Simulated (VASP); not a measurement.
# LiCa4F8 (a cell with a defect) in VASP: notebook

One crystal, LiCa4F8 (a cell with a defect), is run at these levels: PBE; tasks: single point, molecular dynamics.

All numbers are computed with VASP 6.6.1; they aren't measurements. Logs are shortened: lines on timing, memory, paths and dates and some standing lists are left out, and cuts for length are marked.

**1. The crystal as given**

The cell holds a defect, 13 atoms: a = 5.299 Å, b = 5.299 Å, c = 5.299 Å, α = 90.00°, β = 90.00°, γ = 90.00°.

**2. Single point, PBE**

Contents of INCAR:

```
PREC = Accurate
ENCUT = 520
EDIFF = 1E-6
ISMEAR = -1
SIGMA = 0.05
LREAL = F
LASPH = T
NELM = 100
ALGO = Normal
ISIF = 2
LWAVE = F
LCHARG = F
GGA = PE
NBANDS = 62
NELECT = 98.0
```

Contents of KPOINTS:

```
Automatic mesh
0
Gamma
  2 2 2
```

Contents of POSCAR:

```
LiCa4F8
1.0
    5.2991000000      0.0000000000      0.0000000000
    0.0000000000      5.2991000000      0.0000000000
    0.0000000000      0.0000000000      5.2991000000
Ca F Li
4 8 1
Direct
    0.0240418184     -0.0063784416     -0.1336264649
    0.5073314336      0.5489045310     -0.1108301410
    0.5199939612      0.0228151950      0.4017474666
   -0.0659545961      0.4751939009      0.3457568266
    0.2195278444      0.2664414712      0.1071691419
    0.6945330339      0.8586741145      0.7298220453
    0.6564510955      0.6778698270      0.2204147874
    0.2398520503      0.3229038893      0.6833235832
    0.7269725048      0.3489460474      0.6258043819
    0.2218112510      0.7873412466      0.1663301315
    0.2428714310      0.7800381197      0.6073295465
    0.7254816856      0.1837104414      0.1032250760
    0.3212243589      0.5468664490      0.3457190844
```

Potentials or basis: VASP PAW PBE potentials, release 64 (Ca_sv, F, Li_sv).

Launch:

```sh
> cat potpaw_PBE.64/Ca_sv/POTCAR potpaw_PBE.64/F/POTCAR potpaw_PBE.64/Li_sv/POTCAR > POTCAR
> mpirun -np 1 vasp_std > vasp.out
```

OUTCAR:

```text
PREC = Accurate
   ENCUT = 520
   EDIFF = 1E-6
   ISMEAR = -1
   LREAL = F
   LASPH = T
   NELM = 100
   ISIF = 2
   GGA = PE
   NELECT = 98.0

 ion  position               nearest neighbor table
   1  0.024  0.994  0.866-   6 2.02  11 2.12   5 2.19  10 2.20  12 2.26   8 2.30
   2  0.507  0.549  0.889-   7 2.04   6 2.10   9 2.10   8 2.15  11 2.39   5 2.43  10 2.46  12 2.52
                            13 2.61
   3  0.520  0.023  0.402-  12 2.10   6 2.15   7 2.19  11 2.24   9 2.37  10 2.37  13 2.75
   4  0.934  0.475  0.346-   7 1.94   9 1.96  13 2.09   5 2.26  12 2.29  10 2.44
   5  0.220  0.266  0.107-  13 2.02   1 2.19   4 2.26   2 2.43
   6  0.695  0.859  0.730-   1 2.02   2 2.10   3 2.15
   7  0.656  0.678  0.220-   4 1.94  13 2.02   2 2.04   3 2.19
   8  0.240  0.323  0.683-   2 2.15  13 2.19   1 2.30
   9  0.727  0.349  0.626-   4 1.96   2 2.10   3 2.37
  10  0.222  0.787  0.166-  13 1.67   1 2.20   3 2.37   4 2.44   2 2.46
  11  0.243  0.780  0.607-  13 1.90   1 2.12   3 2.24   2 2.39
  12  0.725  0.184  0.103-   3 2.10   1 2.26   4 2.29   2 2.52
  13  0.321  0.547  0.346-  10 1.67  11 1.90   7 2.02   5 2.02   4 2.09   8 2.19   2 2.61   3 2.75

  LATTYP: Found a simple cubic cell.
 ALAT       =     5.2991000000

  Lattice vectors:

 A1 = (   5.2991000000,   0.0000000000,   0.0000000000)
 A2 = (   0.0000000000,   5.2991000000,   0.0000000000)
 A3 = (   0.0000000000,   0.0000000000,   5.2991000000)

Analysis of symmetry for initial positions (statically):
=====================================================================
 Subroutine PRICEL returns:
 Original cell was already a primitive cell.

 Routine SETGRP: Setting up the symmetry group for a
 simple cubic supercell.

 Subroutine GETGRP returns: Found  1 space group operations
 (whereof  1 operations were pure point group operations)
 out of a pool of 48 trial point group operations.

The static configuration has the point symmetry C_1 .

Analysis of symmetry for dynamics (positions and initial velocities):
=====================================================================
 Subroutine PRICEL returns:
 Original cell was already a primitive cell.

 Routine SETGRP: Setting up the symmetry group for a
 simple cubic supercell.

 Subroutine GETGRP returns: Found  1 space group operations
 (whereof  1 operations were pure point group operations)
 out of a pool of 48 trial point group operations.

The dynamic configuration has the point symmetry C_1 .

 Subroutine INISYM returns: Found  1 space group operations
 (whereof  1 operations are pure point group operations),
 and found     1 'primitive' translations

----------------------------------------------------------------------------------------

                                     Primitive cell

  volume of cell :     148.8012

  direct lattice vectors                    reciprocal lattice vectors
     5.299100000  0.000000000  0.000000000     0.188711291  0.000000000  0.000000000
     0.000000000  5.299100000  0.000000000     0.000000000  0.188711291  0.000000000
     0.000000000  0.000000000  5.299100000     0.000000000  0.000000000  0.188711291

  length of vectors
     5.299100000  5.299100000  5.299100000     0.188711291  0.188711291  0.188711291

  position of ions in fractional coordinates (direct lattice)
     0.024041818  0.993621558  0.866373535
     0.507331434  0.548904531  0.889169859
     0.519993961  0.022815195  0.401747467
     0.934045404  0.475193901  0.345756827
     0.219527844  0.266441471  0.107169142
     0.694533034  0.858674114  0.729822045
     0.656451096  0.677869827  0.220414787
     0.239852050  0.322903889  0.683323583
     0.726972505  0.348946047  0.625804382
     0.221811251  0.787341247  0.166330131
     0.242871431  0.780038120  0.607329546
     0.725481686  0.183710441  0.103225076
     0.321224359  0.546866449  0.345719084

  ion indices of the primitive-cell ions
   primitive index   ion index
                 1           1
                 2           2
                 3           3
                 4           4
                 5           5
                 6           6
                 7           7
                 8           8
                 9           9
                10          10
                11          11
                12          12
                13          13

----------------------------------------------------------------------------------------

 KPOINTS: Automatic mesh

Automatic generation of k-mesh.
 Grid dimensions read from file:
 generate k-points for:    2    2    2

 Generating k-lattice:

  Cartesian coordinates                     Fractional coordinates (reciprocal lattice)
     0.094355645  0.000000000  0.000000000     0.500000000  0.000000000  0.000000000
     0.000000000  0.094355645  0.000000000     0.000000000  0.500000000  0.000000000
     0.000000000  0.000000000  0.094355645     0.000000000  0.000000000  0.500000000

  Length of vectors
     0.094355645  0.094355645  0.094355645

  Shift w.r.t. Gamma in fractional coordinates (k-lattice)
     0.000000000  0.000000000  0.000000000

 Subroutine IBZKPT returns following result:
 ===========================================

 Found      8 irreducible k-points:

 Following reciprocal coordinates:
            Coordinates               Weight
  0.000000  0.000000  0.000000      1.000000
  0.500000  0.000000  0.000000      1.000000
  0.000000  0.500000  0.000000      1.000000
  0.000000  0.000000  0.500000      1.000000
  0.500000  0.500000  0.000000      1.000000
  0.000000  0.500000  0.500000      1.000000
  0.500000  0.000000  0.500000      1.000000
  0.500000  0.500000  0.500000      1.000000
   k-points           NKPTS =      8   k-points in BZ     NKDIM =      8   number of bands    NBANDS=     62
   number of dos      NEDOS =    301   number of ions     NIONS =     13
   total plane-waves  NPLWV =  64000
   dimension x,y,z NGX =    40 NGY =   40 NGZ =   40
   dimension x,y,z NGXF=    80 NGYF=   80 NGZF=   80
   ions per type =               4   8   1
   NGX,Y,Z   is equivalent  to a cutoff of  12.55, 12.55, 12.55 a.u.
   NGXF,Y,Z  is equivalent  to a cutoff of  25.10, 25.10, 25.10 a.u.
 SYSTEM =  unknown system
   PREC   = accura    normal or accurate (medium, high low for compatibility)
   ISTART =      0    job   : 0-new  1-cont  2-samecut
   ICHARG =      2    charge: 1-file 2-atom 10-const
   ISPIN  =      1    spin polarized calculation?
   LNONCOLLINEAR =      F non collinear calculations
   LSORBIT =      F    spin-orbit coupling
   LASPH  =      T    aspherical Exc in radial PAW
   ENCUT  =  520.0 eV  38.22 Ry    6.18 a.u.   9.85  9.85  9.85*2*pi/ulx,y,z
   NELM   =    100;   NELMIN=  2; NELMDL= -5     # of ELM steps
   EDIFF  = 0.1E-05   stopping-criterion for ELM
[... 8 lines left out ...]
   TEBEG  =    0.0;   TEEND  =   0.0 temperature during run
   PSTRESS=    0.0 pullay stress
   NELECT =      98.0000    total number of electrons
   NUPDOWN=      -1.0000    fix difference up-down
   EMIN   =  10.00;   EMAX   =-10.00  energy-range for DOS
   EFERMI =   0.00;   METHOD = LEGACY
   ISMEAR =    -1;   SIGMA  =   0.05  broadening in eV -4-tet -1-fermi 0-gaus
   EFERMI_NEDOS =   21; number of points for ismear=-14 and -15
   IALGO  =     38    algorithm
   IMIX   =      4    mixing-type and parameters
     AMIX     =   0.40;   BMIX     =  1.00
     AMIX_MAG =   1.60;   BMIX_MAG =  1.00
  volume/ion in A,a.u.               =      11.45        77.24
  Fermi-wavevector in a.u.,A,eV,Ry     =   1.424344  2.691619 27.602880  2.028754
  Thomas-Fermi vector in A             =   2.544845
   LORBIT       =      0    0 simple, 1 ext, 2 COOP (PROOUT), +10 PAW based schemes
   GGA     = PE    functional components
   LHFCALC =     F    Hartree Fock is set to
   AEXX    =    0.0000 exact exchange contribution
   IVDW    =     0    specifies the selected vdW correction
   LEPSILON=     F    determine dielectric tensor
   LRPA    =     F    only Hartree local field effects (RPA)
 non-spin polarized calculation
  energy-cutoff  :      520.00
  volume of cell :      148.80
 maximum number of plane-waves:      4032
 NGX is ok and might be reduce to    40
   NGX = 19   NGY = 19   NGZ = 19

 number of electron      98.0000049 magnetization

 Free energy of the ion-electron system (eV)
  ---------------------------------------------------
  ext. energy  EPLUGINS =         0.00000000
  ---------------------------------------------------
  free energy    TOTEN  =       -71.14042024 eV

  energy without entropy =      -71.14042024  energy(sigma->0) =      -71.14042024

 E-fermi :   1.6197     XC(G=0): -10.1651

 val. band max:        0.4505881358   @ k =   0.5000   0.5000   0.0000
 cond. band min:       7.1537175063   @ k =   0.0000   0.0000   0.0000
 fundamental gap:      6.7031293706
 Fermi energy:         1.6197357949

 k-point     1 :       0.0000    0.0000    0.0000
  band No.  band energies     occupation
      1     -42.6958      2.00000
      2     -35.9341      2.00000
      3     -35.5673      2.00000
      4     -35.1218      2.00000
      5     -34.9666      2.00000
      6     -22.0215      2.00000
[... 53 lines left out ...]
     60      10.6892      0.00000
     61      10.7572      0.00000

 k-point     2 :       0.5000    0.0000    0.0000
  band No.  band energies     occupation
      1     -42.6956      2.00000
      2     -35.9345      2.00000
      3     -35.5671      2.00000
      4     -35.1188      2.00000
      5     -34.9708      2.00000
      6     -21.9932      2.00000
[... 373 lines left out ...]
     60      10.5823      0.00000
     61      10.6112      0.00000

 k-point     8 :       0.5000    0.5000    0.5000
  band No.  band energies     occupation
      1     -42.6955      2.00000
      2     -35.9316      2.00000
      3     -35.5677      2.00000
      4     -35.1209      2.00000
      5     -34.9707      2.00000
      6     -22.0137      2.00000
[... 53 lines left out ...]
     60      10.3276      0.00000
     61      10.6131      0.00000
 [bands above 61 left out]

------------------------ aborting loop because EDIFF is reached ----------------------------------------

  FORCE on cell =-STRESS in cart. coord.  units (eV):
  Direction    XX          YY          ZZ          XY          YZ          ZX
  --------------------------------------------------------------------------------------
  -------------------------------------------------------------------------------------
  Total       21.4460859     12.4849956     17.1926112      1.2088511     -2.2641549      0.2783669
  in kB      230.9150709    134.4288953    185.1169038     13.0159847    -24.3786907      2.9972421
  external PRESSURE =     183.4869567 kB  Pullay stress =       0.0000000 kB

 VOLUME and BASIS-vectors are now :
 -----------------------------------------------------------------------------
  energy-cutoff  :      520.00
  volume of cell :      148.80
      direct lattice vectors                 reciprocal lattice vectors
     5.299100000  0.000000000  0.000000000     0.188711291  0.000000000  0.000000000
     0.000000000  5.299100000  0.000000000     0.000000000  0.188711291  0.000000000
     0.000000000  0.000000000  5.299100000     0.000000000  0.000000000  0.188711291

 POSITION                                       TOTAL-FORCE (eV/Angst)
 -----------------------------------------------------------------------------------
      0.12740      5.26530      4.59100         0.868678      1.771041      0.611755
      2.68840      2.90870      4.71180        -1.769084     -1.274398     -0.956116
      2.75550      0.12090      2.12890        -1.593016      1.002621      0.495324
      4.94960      2.51810      1.83220         2.476510     -1.013199      0.007966
      1.16330      1.41190      0.56790         0.839634      1.131382      2.407794
      3.68040      4.55020      3.86740        -0.262170     -0.468864     -0.959418
      3.47860      3.59210      1.16800        -0.919160      1.492594      0.684247
      1.27100      1.71110      3.62100        -0.511211     -0.761954     -2.711303
      3.85230      1.84910      3.31620        -0.538679     -1.406901      0.518957
      1.17540      4.17220      0.88140        -0.936883     -0.207385     -1.153672
      1.28700      4.13350      3.21830        -0.135256     -0.707458     -0.120482
      3.84440      0.97350      0.54700         0.370289      0.961448      0.040159
      1.70220      2.89790      1.83200         2.110350     -0.518929      1.134790
 -----------------------------------------------------------------------------------
    total drift:                               -0.000936     -0.000256     -0.000147

  FREE ENERGIE OF THE ION-ELECTRON SYSTEM (eV)
  ---------------------------------------------------
  free  energy   TOTEN  =       -71.1404202360 eV

  energy  without entropy=      -71.1404202359  energy(sigma->0) =      -71.14042024
```

Wall time 51 s (1 thread of Intel Xeon 6975P-C (Granite Rapids), shared host); peak memory 0.26 GiB.

Results:

* Free energy: -71.1404 eV
* Largest force: 2.862 eV/Å
* Band gap on the k mesh: 6.70 eV, indirect (least direct gap 6.71 eV)

Forces in eV/Å, atoms in the order of the input:
```
Ca   0.869  1.771  0.612
Ca  -1.769 -1.274 -0.956
Ca  -1.593  1.003  0.495
Ca   2.477 -1.013  0.008
F    0.840  1.131  2.408
F   -0.262 -0.469 -0.959
F   -0.919  1.493  0.684
F   -0.511 -0.762 -2.711
F   -0.539 -1.407  0.519
F   -0.937 -0.207 -1.154
F   -0.135 -0.707 -0.120
F    0.370  0.961  0.040
Li   2.110 -0.519  1.135
```

Caveat: the k mesh is coarse (spacing up to 0.59 Å⁻¹), so the values aren't converged; the cell carries a net charge on a neutralising background, which shifts energy and pressure; the cell is charged against a uniform background, so pressure and absolute levels hang on convention; the cutoff is under 1.25 times the usual one of these potentials, so pressure, stress and relaxed cells hold a basis-set (Pulay) error.

[end of part 1 of 3]
